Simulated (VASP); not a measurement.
## A VASP 6.6.1 single-point calculation on KMgH$_{3}$

INCAR

```
LASPH = .TRUE.
SIGMA = 0.005
LREAL = .FALSE.
ENCUT = 520
LWAVE = .FALSE.
NSW = 0
IBRION = -1
PREC = Accurate
NBANDS = 15
GGA = PE
EDIFF = 1E-7
ISIF = 2
ISMEAR = -1
NELM = 92
LCHARG = .FALSE.
```

KPOINTS

```
KPOINTS created by Atomic Simulation Environment
0
Gamma
6 6 6
0 0 0
```

POSCAR

```
K  Mg H
 1.0000000000000000
     3.9919940818000001    0.0000000000000000    0.0000000000000000
     0.0000000000000000    4.1860049941000002    0.0000000000000000
     0.0000000000000000    0.0000000000000000    3.9919940818000001
 K   Mg  H
   1   1   3
Cartesian
  0.0000000000000000  0.0000000000000000  0.0000000000000000
  1.9959970409000001  2.0930024970500001  1.9959970409000001
  0.0000000000000000  2.0930024970500001  1.9959970409000001
  1.9959970409000001  0.0000000000000000  1.9959970409000001
  1.9959970409000001  2.0930024970500001  0.0000000000000000
```

The recommended PBE PAW datasets give the neutral cell 14 valence electrons.

Command

```
mpirun -np 1 vasp_std
```

How does this run end, and what does it give?

It converged. Results: gap between bands v and c on the k mesh 2.35 eV; least direct gap on the k mesh 4.29 eV; pressure -0.8 GPa. Band v is the last that the valence electrons fill when counted band by band, and c is the next.

OSZICAR

```
N       E                     dE             d eps       ncg     rms          rms(c)
DAV:   1     0.526606701514E+02    0.52661E+02   -0.59110E+03  1200   0.817E+02
DAV:   2    -0.120867825161E+02   -0.64747E+02   -0.61565E+02  1459   0.201E+02
DAV:   3    -0.149875524866E+02   -0.29008E+01   -0.28912E+01  1902   0.335E+01
DAV:   4    -0.150852223344E+02   -0.97670E-01   -0.97658E-01  1522   0.508E+00
DAV:   5    -0.150866363176E+02   -0.14140E-02   -0.14140E-02  1841   0.602E-01    0.612E+00
DAV:   6    -0.142437756546E+02    0.84286E+00   -0.41534E-01  1515   0.347E+00    0.376E+00
DAV:   7    -0.139736059984E+02    0.27017E+00   -0.63362E-01  1599   0.391E+00    0.122E+00
DAV:   8    -0.139836006504E+02   -0.99947E-02   -0.48323E-02  1448   0.141E+00    0.236E-01
DAV:   9    -0.139850881170E+02   -0.14875E-02   -0.29617E-03  1667   0.325E-01    0.152E-01
DAV:  10    -0.139850747770E+02    0.13340E-04   -0.15912E-04  1531   0.765E-02    0.279E-02
DAV:  11    -0.139850752156E+02   -0.43868E-06   -0.15028E-05  1677   0.192E-02    0.627E-03
DAV:  12    -0.139850773651E+02   -0.21495E-05   -0.32900E-06  1481   0.128E-02    0.221E-03
DAV:  13    -0.139850774422E+02   -0.77111E-07   -0.15640E-07  1697   0.260E-03
   1 F= -.13985077E+02 E0= -.13985077E+02  d E =-.910966E-14
```

On sound settings PBE gives a gap of 2.35 eV on its mesh and a pressure of -0.8 GPa for the intended cell.

Time and hardware: the VASP run behind this (5 atoms in its input) needed 36 s of wall time on one MPI rank of Intel Xeon Platinum 8488C. The host was shared with other jobs.
